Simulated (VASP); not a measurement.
# Ti2Rh (I4/mmm) in VASP: electric field gradients with r2SCAN

Aim: the electric field gradients of Ti2Rh with r2SCAN.

Everything below comes from runs of VASP 6.6.1. Logs are shortened: lines on timing, memory, paths and dates and some standing lists are left out, and cuts for length are marked.

## (1) The cell of the first run

The structure is tetragonal, space group I4/mmm (No. 139). Conventional cell: a = 3.052 Å, b = 3.052 Å, c = 9.816 Å, α = 90.00°, β = 90.00°, γ = 90.00°. Ti (site symmetry 4mm) has 5 Rh at 2.68 to 3.32 Å and 9 Ti at 2.77 to 3.17 Å within 3.5 Å. Rh (site symmetry 4/mmm) has 10 Ti at 2.68 to 3.32 Å and 4 Rh at 3.05 Å within 3.5 Å.

## (2) Electric field gradients, r2SCAN

POSCAR

```
Ti2Rh
1.0
   -1.5259950900      1.5259950900      4.9079679000
    1.5259950900     -1.5259950900      4.9079679000
    1.5259950900      1.5259950900     -4.9079679000
Ti Rh
2 1
Direct
    0.6615789400      0.6615789400      0.0000000000
    0.3384210600      0.3384210600      0.0000000000
    0.0000000000      0.0000000000      0.0000000000
```

INCAR.step1

```
SYSTEM = Ti2Rh
PREC = Accurate
ENCUT = 520
ISMEAR = -1
SIGMA = 0.05
LREAL = .False.
LASPH = .True.
NELM = 80
NBANDS = 26
GGA = PE
ALGO = Normal
EDIFF = 1E-4
LWAVE = .True.
LCHARG = .False.
```

INCAR.step2

```
SYSTEM = Ti2Rh
PREC = Accurate
ENCUT = 520
EDIFF = 1E-8
ISMEAR = -1
SIGMA = 0.05
LREAL = .False.
LASPH = .True.
NELM = 80
ALGO = Normal
ISIF = 2
LWAVE = .False.
LCHARG = .False.
METAGGA = R2SCAN
LMIXTAU = .True.
LEFG = .True.
NBANDS = 26
ISTART = 1
```

KPOINTS

```
Automatic mesh
0
Gamma
  15 15 15
  0 0 0
```

Potentials or basis: VASP PAW PBE potentials, release 64 (Ti_sv, Rh_pv).

The run is started by

```bash
> cat potpaw_PBE.64/Ti_sv/POTCAR potpaw_PBE.64/Rh_pv/POTCAR > POTCAR
> cp INCAR.step1 INCAR
> mpirun -np 1 vasp_std > vasp.out
> cp INCAR.step2 INCAR
> mpirun -np 1 vasp_std > vasp.out
```

OUTCAR:

```text
SYSTEM = Ti2Rh
   PREC = Accurate
   ENCUT = 520
   EDIFF = 1E-8
   ISMEAR = -1
   LREAL = .False.
   LASPH = .True.
   NELM = 80
   ISIF = 2
   METAGGA = R2SCAN
   ISTART = 1

 ion  position               nearest neighbor table
   1  0.662  0.662  0.000-   3 2.68   3 2.68   3 2.68   3 2.68   2 2.77   2 2.77   2 2.77   2 2.77

   2  0.338  0.338  0.000-   3 2.68   3 2.68   3 2.68   3 2.68   1 2.77   1 2.77   1 2.77   1 2.77

   3  0.000  0.000  0.000-   1 2.68   1 2.68   1 2.68   2 2.68   1 2.68   2 2.68   2 2.68   2 2.68

  LATTYP: Found a body centered tetragonal cell.
 ALAT       =     3.0519901800
 C/A-ratio  =     3.2162409513

  Lattice vectors:

 A1 = (  -1.5259950900,   1.5259950900,   4.9079679000)
 A2 = (   1.5259950900,  -1.5259950900,   4.9079679000)
 A3 = (   1.5259950900,   1.5259950900,  -4.9079679000)

Analysis of symmetry for initial positions (statically):
=====================================================================
 Subroutine PRICEL returns:
 Original cell was already a primitive cell.

 Routine SETGRP: Setting up the symmetry group for a
 body centered tetragonal supercell.

 Subroutine GETGRP returns: Found 16 space group operations
 (whereof 16 operations were pure point group operations)
 out of a pool of 16 trial point group operations.

The static configuration has the point symmetry D_4h.

Analysis of symmetry for dynamics (positions and initial velocities):
=====================================================================
 Subroutine PRICEL returns:
 Original cell was already a primitive cell.

 Routine SETGRP: Setting up the symmetry group for a
 body centered tetragonal supercell.

 Subroutine GETGRP returns: Found 16 space group operations
 (whereof 16 operations were pure point group operations)
 out of a pool of 16 trial point group operations.

The dynamic configuration has the point symmetry D_4h.

 Subroutine INISYM returns: Found 16 space group operations
 (whereof 16 operations are pure point group operations),
 and found     1 'primitive' translations

----------------------------------------------------------------------------------------

                                     Primitive cell

  volume of cell :      45.7160

  direct lattice vectors                    reciprocal lattice vectors
    -1.525995090  1.525995090  4.907967900     0.000000000  0.327655052  0.101875157
     1.525995090 -1.525995090  4.907967900     0.327655052  0.000000000  0.101875157
     1.525995090  1.525995090 -4.907967900     0.327655052  0.327655052  0.000000000

  length of vectors
     5.361480293  5.361480293  5.361480293     0.343127353  0.343127353  0.463374218

  position of ions in fractional coordinates (direct lattice)
     0.661578940  0.661578940  0.000000000
     0.338421060  0.338421060  0.000000000
     0.000000000  0.000000000  0.000000000

  ion indices of the primitive-cell ions
   primitive index   ion index
                 1           1
                 2           2
                 3           3

----------------------------------------------------------------------------------------

 KPOINTS: Automatic mesh

Automatic generation of k-mesh.
 Grid dimensions read from file:
 generate k-points for:   15   15   15

 Generating k-lattice:

  Cartesian coordinates                     Fractional coordinates (reciprocal lattice)
     0.000000000  0.021843670  0.006791677     0.066666667  0.000000000  0.000000000
     0.021843670  0.000000000  0.006791677     0.000000000  0.066666667  0.000000000
     0.021843670  0.021843670  0.000000000     0.000000000  0.000000000  0.066666667

  Length of vectors
     0.022875157  0.022875157  0.030891615

  Shift w.r.t. Gamma in fractional coordinates (k-lattice)
     0.000000000  0.000000000  0.000000000

 Subroutine IBZKPT returns following result:
 ===========================================

 Found    288 irreducible k-points:

 Following reciprocal coordinates:
            Coordinates               Weight
  0.000000  0.000000  0.000000      1.000000
  0.066667  0.000000  0.000000      8.000000
  0.133333  0.000000  0.000000      8.000000
  0.200000  0.000000 -0.000000      8.000000
  0.266667  0.000000  0.000000      8.000000
  0.333333  0.000000 -0.000000      8.000000
[... 16 lines left out ...]
  0.133333  0.133333  0.000000      8.000000
  0.200000  0.133333  0.000000     16.000000
 [... further k-points ...]
   k-points           NKPTS =    288   k-points in BZ     NKDIM =    288   number of bands    NBANDS=     26
   number of dos      NEDOS =    301   number of ions     NIONS =      3
   total plane-waves  NPLWV =  64000
   dimension x,y,z NGX =    40 NGY =   40 NGZ =   40
   dimension x,y,z NGXF=    80 NGYF=   80 NGZF=   80
   ions per type =               2   1
   NGX,Y,Z   is equivalent  to a cutoff of  12.40, 12.40, 12.40 a.u.
   NGXF,Y,Z  is equivalent  to a cutoff of  24.81, 24.81, 24.81 a.u.
 SYSTEM =  Ti2Rh
   PREC   = accura    normal or accurate (medium, high low for compatibility)
   ISTART =      1    job   : 0-new  1-cont  2-samecut
   ICHARG =      0    charge: 1-file 2-atom 10-const
   ISPIN  =      1    spin polarized calculation?
   LNONCOLLINEAR =      F non collinear calculations
   LSORBIT =      F    spin-orbit coupling
   LASPH  =      T    aspherical Exc in radial PAW
   ENCUT  =  520.0 eV  38.22 Ry    6.18 a.u.   9.97  9.97  9.97*2*pi/ulx,y,z
   NELM   =     80;   NELMIN=  2; NELMDL=  0     # of ELM steps
   EDIFF  = 0.1E-07   stopping-criterion for ELM
   LREAL  =      F    real-space projection
   EDIFFG = 0.1E-06   stopping-criterion for IOM
   NSW    =      0    number of steps for IOM
   IBRION =     -1    ionic relax: 0-MD 1-quasi-New 2-CG
   NFREE  =      0    steps in history (QN), initial steepest desc. (CG)
   ISIF   =      2    stress and relaxation
   ISYM   =      2    0-nonsym 1-usesym 2-fastsym
   POTIM  = 0.5000    time-step for ionic-motion
   TEBEG  =    0.0;   TEEND  =   0.0 temperature during run
   PSTRESS=    0.0 pullay stress
   NELECT =      39.0000    total number of electrons
   NUPDOWN=      -1.0000    fix difference up-down
   EMIN   =  10.00;   EMAX   =-10.00  energy-range for DOS
   EFERMI =   0.00;   METHOD = LEGACY
   ISMEAR =    -1;   SIGMA  =   0.05  broadening in eV -4-tet -1-fermi 0-gaus
   EFERMI_NEDOS =   21; number of points for ismear=-14 and -15
   IALGO  =     38    algorithm
   IMIX   =      4    mixing-type and parameters
     AMIX     =   0.40;   BMIX     =  1.00
     AMIX_MAG =   1.60;   BMIX_MAG =  1.00
  volume/ion in A,a.u.               =      15.24       102.84
  Fermi-wavevector in a.u.,A,eV,Ry     =   1.552650  2.934084 32.799885  2.410724
  Thomas-Fermi vector in A             =   2.656995
   LORBIT       =      0    0 simple, 1 ext, 2 COOP (PROOUT), +10 PAW based schemes
   METAGGA = R2SCAN    functional components
   LHFCALC =     F    Hartree Fock is set to
   AEXX    =    0.0000 exact exchange contribution
   IVDW    =     0    specifies the selected vdW correction
   LEPSILON=     F    determine dielectric tensor
   LRPA    =     F    only Hartree local field effects (RPA)
 non-spin polarized calculation
  energy-cutoff  :      520.00
  volume of cell :       45.72
 maximum number of plane-waves:      1262
   NGX = 19   NGY = 19   NGZ = 19

 number of electron      39.0000001 magnetization

 Free energy of the ion-electron system (eV)
  ---------------------------------------------------
  ext. energy  EPLUGINS =         0.00000000
  ---------------------------------------------------
  free energy    TOTEN  =       -52.07775182 eV

  energy without entropy =      -52.06757687  energy(sigma->0) =      -52.07266434

 E-fermi :  10.0433     XC(G=0): -13.5872

 val. band max:       10.0384915351   @ k =  -0.3333  -0.4667   0.1333
 cond. band min:      10.0513344769   @ k =  -0.1333   0.2000   0.0667
 fundamental gap:      0.0128429419
 Fermi energy:        10.0432572513

 k-point     1 :       0.0000    0.0000    0.0000
  band No.  band energies     occupation
      1     -49.1342      2.00000
      2     -48.9821      2.00000
      3     -38.2421      2.00000
      4     -38.1292      2.00000
      5     -38.1292      2.00000
      6     -24.5180      2.00000
[... 18 lines left out ...]
     25      12.2430      0.00000
     26      12.5406      0.00000
[... 644 lines left out ...]
      4     -38.1678      2.00000
      5     -38.1447      2.00000
      6     -24.4917      2.00000
[... 18 lines left out ...]
     25      12.2751      0.00000
     26      12.9108      0.00000

 [... further k-points ...]
[... 5 lines left out ...]
  --------------------------------------------------------------------------------------
  -------------------------------------------------------------------------------------
  Total        0.0739337      0.0739337      0.1090892      0.0000000      0.0000000      0.0000000
  in kB        2.5911056      2.5911056      3.8231765      0.0000000      0.0000000      0.0000000
  external PRESSURE =       3.0017959 kB  Pullay stress =       0.0000000 kB

 VOLUME and BASIS-vectors are now :
 -----------------------------------------------------------------------------
  energy-cutoff  :      520.00
  volume of cell :       45.72
      direct lattice vectors                 reciprocal lattice vectors
    -1.525995090  1.525995090  4.907967900     0.000000000  0.327655052  0.101875157
     1.525995090 -1.525995090  4.907967900     0.327655052  0.000000000  0.101875157
     1.525995090  1.525995090 -4.907967900     0.327655052  0.327655052  0.000000000

 POSITION                                       TOTAL-FORCE (eV/Angst)
 -----------------------------------------------------------------------------------
      0.00000      0.00000      6.49402        -0.000000     -0.000000      0.003358
      0.00000      0.00000      3.32192        -0.000000     -0.000000     -0.003358
      0.00000      0.00000      0.00000         0.000000      0.000000     -0.000000
 -----------------------------------------------------------------------------------
    total drift:                               -0.000000      0.000000     -0.000000

  FREE ENERGIE OF THE ION-ELECTRON SYSTEM (eV)
  ---------------------------------------------------
  free  energy   TOTEN  =       -52.0777518186 eV

  energy  without entropy=      -52.0675768686  energy(sigma->0) =      -52.07266434

 Electric field gradients (V/A^2)
---------------------------------------------------------------------
 ion       V_xx      V_yy      V_zz      V_xy      V_xz      V_yz
---------------------------------------------------------------------
   1      -6.042    -6.042    12.083     0.002     0.001     0.001
   2      -6.042    -6.042    12.083     0.002     0.001     0.001
   3      10.432    10.432   -20.864    -0.002    -0.001    -0.001
---------------------------------------------------------------------

 Electric field gradients after diagonalization (V/A^2)
 (convention: |V_zz| > |V_xx| > |V_yy|)
----------------------------------------------------------------------
 ion       V_xx      V_yy      V_zz     asymmetry (V_yy - V_xx)/ V_zz
----------------------------------------------------------------------
   1      -6.043    -6.040    12.083       0.000
   2      -6.043    -6.040    12.083       0.000
   3      10.434    10.430   -20.864       0.000
----------------------------------------------------------------------

           NMR quadrupolar parameters

 Cq : quadrupolar parameter    Cq=e*Q*V_zz/h
 eta: asymmetry parameters     (V_yy - V_xx)/ V_zz
 Q  : nuclear electric quadrupole moment in mb (millibarn)
----------------------------------------------------------------------
 ion       Cq(MHz)       eta       Q (mb)
----------------------------------------------------------------------
   1       0.029       0.000       1.000
   2       0.029       0.000       1.000
   3      -0.050       0.000       1.000
----------------------------------------------------------------------
```

It took 36 min on 1 thread of AMD EPYC 9R45 (Zen 5), shared host; peak memory 0.46 GiB.

What came out:

* Free energy: -52.0778 eV
* Pressure: 0.3 GPa
* Largest force: 0.003 eV/Å
* Band gap on the k mesh: zero (an odd number of electrons rules out a gap without spin polarisation)
* Largest electric field gradient by atom: Ti +12.1; Rh -20.9 V/Å²

Forces on the atoms (eV/Å):
```
Ti   0.000  0.000  0.003
Ti   0.000  0.000 -0.003
Rh   0.000  0.000  0.000
```

Levels at points of the mesh, in eV from the Fermi level:
```
           k point  band 17  band 18  band 19  band 20  band 21  band 22
(0.00, 0.00, 0.00)    -2.45    -1.90    -1.61     1.50     1.50     1.66
```

Electric field gradients, principal values (V/Å²):
| atom | least | middle | greatest (by size) |
| --- | --- | --- | --- |
| 1 Ti | -6.040 | -6.043 | 12.083 |
| 2 Ti | -6.040 | -6.043 | 12.083 |
| 3 Rh | 10.430 | 10.434 | -20.864 |

Caveat: without QUAD_EFG the Cq values of the log hold for a quadrupole moment of 1 mb, not for the nuclei; the PAW data sets were made with another functional, which shifts forces and pressure a little.
